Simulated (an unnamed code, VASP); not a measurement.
# Cross-check of TiFe between VASP and the unnamed code

One calculation is typed for both programs; each brings its own data sets and cutoff. How far apart do they land? The cell comes out of the VASP series on this material, whose earlier steps may have relaxed, scaled or displaced it; both programs get it as it stands.

Method: plane waves, with VASP 6.6.1 beside it; relaxation of cell and atoms at LDA, in the unnamed code.

**1. The structure**

It takes space group Pm-3m (No. 221, cubic). Conventional cell: a = 2.884 Å, b = 2.884 Å, c = 2.884 Å, α = 90.00°, β = 90.00°, γ = 90.00°. Nearest to Fe lie 8 Ti at 2.50 Å. Ti has 8 Fe at 2.50 Å nearest. Farther neighbours are not listed.

**2. VASP: relaxation of cell and atoms, LDA**

The relaxed volume is the usual yardstick between codes: its relative difference is about their pressure difference at one cell divided by the bulk modulus.

Lines of VASP's logs that name or quote its potential files are left out.

Contents of INCAR:

```
SYSTEM = TiFe
PREC = Accurate
ENCUT = 450
EDIFF = 1E-06
NELM = 100
ISMEAR = 1
SIGMA = 0.15
LREAL = .FALSE.
ALGO = Normal
GGA = CA
NBANDS = 17
ISPIN = 2
MAGMOM = 3 1
LMAXMIX = 4
LORBIT = 11
LWAVE = .FALSE.
LCHARG = .FALSE.
KPAR = 4
IBRION = 2
NSW = 50
ISIF = 3
EDIFFG = -0.004
```

Contents of POSCAR:

```
TiFe
1.0
    2.8844943818      0.0000000000      0.0000000000
    0.0000000000      2.8844943818      0.0000000000
    0.0000000000      0.0000000000      2.8844943818
Fe Ti
1 1
Direct
    0.0000000000      0.0000000000      0.0000000000
    0.5000000000      0.5000000000      0.5000000000
```

Contents of KPOINTS:

```
Automatic mesh
0
Gamma
16 16 16
0 0 0
```

The projector-augmented-wave data sets are Fe and Ti_sv (LDA family, release 64).

Command:

```
> mpirun -np 4 vasp_std
```

Numbers of over 12 decimals in the logs are rounded to 6 here.

What it wrote:

```text
[banner, memory and clock lines left out]
running    4 mpi-ranks, on    1 nodes
 distrk:  each k-point on    1 cores,    4 groups
 distr:  one band on    1 cores,    1 groups

 POSCAR found type information on POSCAR FeTi
 POSCAR found :  2 types and       2 ions
 LDA part: xc-table for (Slater(with rela. corr.)+CA(PZ))
 , standard interpolation
 POSCAR, INCAR and KPOINTS ok, starting setup
 FFT: planning ... GRIDC
 FFT: planning ... GRID_SOFT
 FFT: planning ... GRID
 WAVECAR not read
 entering main loop
       N       E                     dE             d eps       ncg     rms          rms(c)
DAV:   1     0.148378930261E+03    0.14838E+03   -0.95437E+03 11684   0.143E+03
DAV:   2    -0.739755998747E+01   -0.15578E+03   -0.15029E+03 11513   0.339E+02
DAV:   3    -0.194969956394E+02   -0.12099E+02   -0.11915E+02 17606   0.897E+01
DAV:   4    -0.200113006193E+02   -0.51430E+00   -0.51205E+00 13735   0.144E+01
DAV:   5    -0.200287906894E+02   -0.17490E-01   -0.17485E-01 15134   0.267E+00    0.204E+01
DAV:   6    -0.208216260898E+02   -0.79284E+00   -0.18474E+01 11732   0.588E+01    0.144E+01
DAV:   7    -0.200926095373E+02    0.72902E+00   -0.21526E+01 14955   0.501E+01    0.140E+01
DAV:   8    -0.189417770501E+02    0.11508E+01   -0.51116E+00 15489   0.241E+01    0.330E+00
DAV:   9    -0.189167205058E+02    0.25057E-01   -0.13412E-01 14243   0.371E+00    0.188E+00
DAV:  10    -0.189181049078E+02   -0.13844E-02   -0.77559E-02 14364   0.276E+00    0.838E-01
DAV:  11    -0.189158425619E+02    0.22623E-02   -0.11158E-02 13806   0.125E+00    0.268E-01
DAV:  12    -0.189161737288E+02   -0.33117E-03   -0.10897E-03 13351   0.342E-01    0.105E-01
DAV:  13    -0.189161360423E+02    0.37687E-04   -0.23126E-04 15467   0.132E-01    0.588E-02
DAV:  14    -0.189161235240E+02    0.12518E-04   -0.19357E-05 14977   0.410E-02    0.284E-02
DAV:  15    -0.189161215407E+02    0.19833E-05   -0.69502E-06 12283   0.254E-02    0.177E-02
DAV:  16    -0.189161203463E+02    0.11944E-05   -0.20677E-06  9009   0.132E-02    0.382E-03
DAV:  17    -0.189161204460E+02   -0.99731E-07   -0.40621E-07  6110   0.630E-03
   1 F= -.18916120E+02 E0= -.18916332E+02  d E =-.189161E+02  mag=     0.0000
 curvature:   0.00 expect dE= 0.000E+00 dE for cont linesearch  0.000E+00
 trial: gam= 0.00000 g(F)=  0.000E+00 g(S)=  0.123E-03 ort = 0.000E+00 (trialstep = 0.100E+01)
 search vector abs. value=  0.123E-03
 bond charge predicted
       N       E                     dE             d eps       ncg     rms          rms(c)
DAV:   1    -0.189182417950E+02   -0.21214E-02   -0.48199E-02 11960   0.314E+00    0.433E-01
DAV:   2    -0.189184588345E+02   -0.21704E-03   -0.22095E-02 12895   0.194E+00    0.586E-01
DAV:   3    -0.189165475308E+02    0.19113E-02   -0.18395E-02 16358   0.152E+00    0.266E-01
DAV:   4    -0.189160302188E+02    0.51731E-03   -0.16559E-03 15377   0.417E-01    0.406E-02
DAV:   5    -0.189160585231E+02   -0.28304E-04   -0.81226E-05 16379   0.538E-02    0.371E-02
DAV:   6    -0.189160831643E+02   -0.24641E-04   -0.54131E-05 19082   0.384E-02    0.215E-02
DAV:   7    -0.189160894036E+02   -0.62392E-05   -0.17086E-05 14085   0.329E-02    0.396E-03
DAV:   8    -0.189160895120E+02   -0.10845E-06   -0.27300E-06 10744   0.118E-02
   2 F= -.18916090E+02 E0= -.18916289E+02  d E =0.309340E-04  mag=     0.0000
 trial-energy change:    0.000031  1 .order    0.000009   -0.000123    0.000140
 step:   0.3514(harm=  0.4664)  dis= 0.00000  next Energy=   -18.916141 (dE=-0.206E-04)
 bond charge predicted
       N       E                     dE             d eps       ncg     rms          rms(c)
DAV:   1    -0.189170501163E+02   -0.96071E-03   -0.20266E-02 11904   0.204E+00    0.281E-01
DAV:   2    -0.189171389490E+02   -0.88833E-04   -0.93741E-03 12969   0.126E+00    0.378E-01
DAV:   3    -0.189163366862E+02    0.80226E-03   -0.78229E-03 16356   0.989E-01    0.174E-01
DAV:   4    -0.189161189157E+02    0.21777E-03   -0.70534E-04 15344   0.272E-01    0.253E-02
DAV:   5    -0.189161313552E+02   -0.12440E-04   -0.33504E-05 16383   0.370E-02    0.242E-02
DAV:   6    -0.189161412870E+02   -0.99317E-05   -0.22142E-05 18523   0.237E-02    0.139E-02
DAV:   7    -0.189161442123E+02   -0.29253E-05   -0.74729E-06 13136   0.215E-02    0.235E-03
DAV:   8    -0.189161442795E+02   -0.67184E-07   -0.11758E-06  9437   0.702E-03
   3 F= -.18916144E+02 E0= -.18916352E+02  d E =-.238335E-04  mag=    -0.0000
 curvature:  -0.22 expect dE=-0.250E-06 dE for cont linesearch -0.250E-06
 trial: gam= 0.00000 g(F)=  0.593E-65 g(S)=  0.112E-05 ort =-0.117E-04 (trialstep = 0.870E+00)
 search vector abs. value=  0.112E-05
 reached required accuracy - stopping structural energy minimisation
```

Hardware: 4 MPI ranks of AMD EPYC 9R14 (Zen 4), shared host.

Parts of OUTCAR (step 2):

```text
ion  position               nearest neighbor table
   1  0.000  0.000  0.000-   2 2.50   2 2.50   2 2.50   2 2.50   2 2.50   2 2.50   2 2.50   2 2.50

  LATTYP: Found a simple cubic cell.
 ALAT       =     2.8844943818

 Subroutine GETGRP returns: Found 48 space group operations
 (whereof 48 operations were pure point group operations)

The static configuration has the point symmetry O_h .

 Found    165 irreducible k-points:

   k-points           NKPTS =    165   k-points in BZ     NKDIM =    165   number of bands    NBANDS=     17

   dimension x,y,z NGX =    20 NGY =   20 NGZ =   20
   dimension x,y,z NGXF=    40 NGYF=   40 NGZF=   40

   ENCUT  =  450.0 eV  33.07 Ry    5.75 a.u.   4.99  4.99  4.99*2*pi/ulx,y,z

   NELECT =      20.0000    total number of electrons

 k-points in reciprocal lattice and weights: Automatic mesh
   0.00000000  0.00000000  0.00000000       0.000
   0.06250000  0.00000000  0.00000000       0.001
   0.12500000  0.00000000  0.00000000       0.001
   0.18750000  0.00000000  0.00000000       0.001
   0.25000000  0.00000000  0.00000000       0.001
   0.31250000  0.00000000  0.00000000       0.001
   0.37500000  0.00000000  0.00000000       0.001
   0.43750000  0.00000000  0.00000000       0.001
   0.50000000  0.00000000  0.00000000       0.001
[...]
0.50000000  0.50000000  0.43750000       0.001
   0.50000000  0.50000000  0.50000000       0.000

 average (electrostatic) potential at core
       1 -40.6467       2 -71.5128

 E-fermi :   9.0932

 spin component 1
 k-point     1 :       0.0000    0.0000    0.0000
  band No.  band energies     occupation
    ...
      6       4.9458      1.00000
      7       4.9458      1.00000
      8       8.0157      1.00000
      9       8.0157      1.00000
     10       8.0157      1.00000
     11      10.4402     -0.00000
     12      10.4402     -0.00000
     13      12.5862      0.00000
     14      12.5862      0.00000
     15      12.5862      0.00000
    ...

 k-point     2 :       0.0625    0.0000    0.0000
  band No.  band energies     occupation
    ...
      6       4.9873      1.00000
      7       4.9954      1.00000
      8       8.0096      1.00000
      9       8.0096      1.00000
     10       8.0355      1.00000
     11      10.3856     -0.00000
     12      10.4620     -0.00000
     13      12.4526      0.00000
     14      12.4526      0.00000
     15      12.5604      0.00000
    ...

 k-point     3 :       0.1250    0.0000    0.0000
  band No.  band energies     occupation
    ...
      6       5.1107      1.00000
      7       5.1362      1.00000
      8       7.9936      1.00000
      9       7.9936      1.00000
     10       8.0931      1.00000
     11      10.2249     -0.00000
     12      10.5211     -0.00000
     13      12.1026      0.00000
     14      12.1026      0.00000
     15      12.4857      0.00000
    ...

 k-point     4 :       0.1875    0.0000    0.0000
  band No.  band energies     occupation
    ...
      6       5.3116      1.00000
      7       5.3426      1.00000
      8       7.9739      1.00000
      9       7.9739      1.00000
     10       8.1830      1.00000
     11       9.9669     -0.00000
     12      10.5970     -0.00000
     13      11.6384     -0.00000
     14      11.6384     -0.00000
     15      12.3701      0.00000
    ...

 k-point     5 :       0.2500    0.0000    0.0000
  band No.  band energies     occupation
    ...
      6       5.5724      1.00000
      7       5.5819      1.00000
      8       7.9585      1.00000
      9       7.9585      1.00000
     10       8.2959      1.00000
     11       9.6276     -0.00000
     12      10.6487     -0.00000
     13      11.1516     -0.00000
     14      11.1516     -0.00000
     15      12.2270      0.00000
    ...

 k-point     6 :       0.3125    0.0000    0.0000
  band No.  band energies     occupation
    ...
      6       5.7664      1.00000
      7       5.9073      1.00000
      8       7.9539      1.00000
      9       7.9539      1.00000
     10       8.4174      1.00000
     11       9.2317     -0.01521
     12      10.6127     -0.00000
     13      10.7066     -0.00000
     14      10.7066     -0.00000
     15      12.0753     -0.00000
    ...

  Total        0.0039385      0.0039385      0.0039385      0.0000000      0.0000000     -0.0000000
  in kB        0.2631983      0.2631983      0.2631983      0.0000000      0.0000000     -0.0000000
  external PRESSURE =       0.2631983 kB  Pullay stress =       0.0000000 kB

  energy-cutoff  :      450.00
  volume of cell :       23.97
      direct lattice vectors                 reciprocal lattice vectors
     2.883488358 -0.000000000  0.000000000     0.346802163  0.000000000  0.000000000
    -0.000000000  2.883488358  0.000000000     0.000000000  0.346802163 -0.000000000
    -0.000000000  0.000000000  2.883488358    -0.000000000 -0.000000000  0.346802163

 POSITION                                       TOTAL-FORCE (eV/Angst)
 -----------------------------------------------------------------------------------
      0.00000      0.00000      0.00000         0.000000     -0.000000      0.000000
      1.44174      1.44174      1.44174        -0.000000      0.000000      0.000000
 -----------------------------------------------------------------------------------
    total drift:                                0.000000      0.000000      0.000000

  FREE ENERGIE OF THE ION-ELECTRON SYSTEM (eV)
  ---------------------------------------------------
  free  energy   TOTEN  =       -18.9161442795 eV

  energy  without entropy=      -18.9167664562  energy(sigma->0) =      -18.91635167

 reached required accuracy - stopping structural energy minimisation

 total charge
# of ion       s       p       d       tot
------------------------------------------
    1        0.544   0.529   6.463   7.537
    2        2.284   6.228   1.994  10.507
--------------------------------------------------
tot          2.828   6.758   8.457  18.043

 magnetization (x)
# of ion       s       p       d       tot
------------------------------------------
    1        0.000   0.000  -0.000  -0.000
    2       -0.000   0.000   0.000   0.000
--------------------------------------------------
tot         -0.000   0.000  -0.000  -0.000

[... 3 further parts left out ...]
```

The moments of the start collapse, so the state is non-magnetic; other starts or orders were not tried.

[end of part 1 of 2]

[Lines on the potential files, build, host, timing and source positions are cut from VASP's logs without a mark.]

[Logs are printed without paths, hosts, clocks, repeated set-up lines and the standing remarks that a program may print on its own settings, such as how far it seeks lower states.]

[Hosts, paths, dates, database ids (printed as entryN), source tags and the programs' standing remarks are cut or masked in the printed files.]
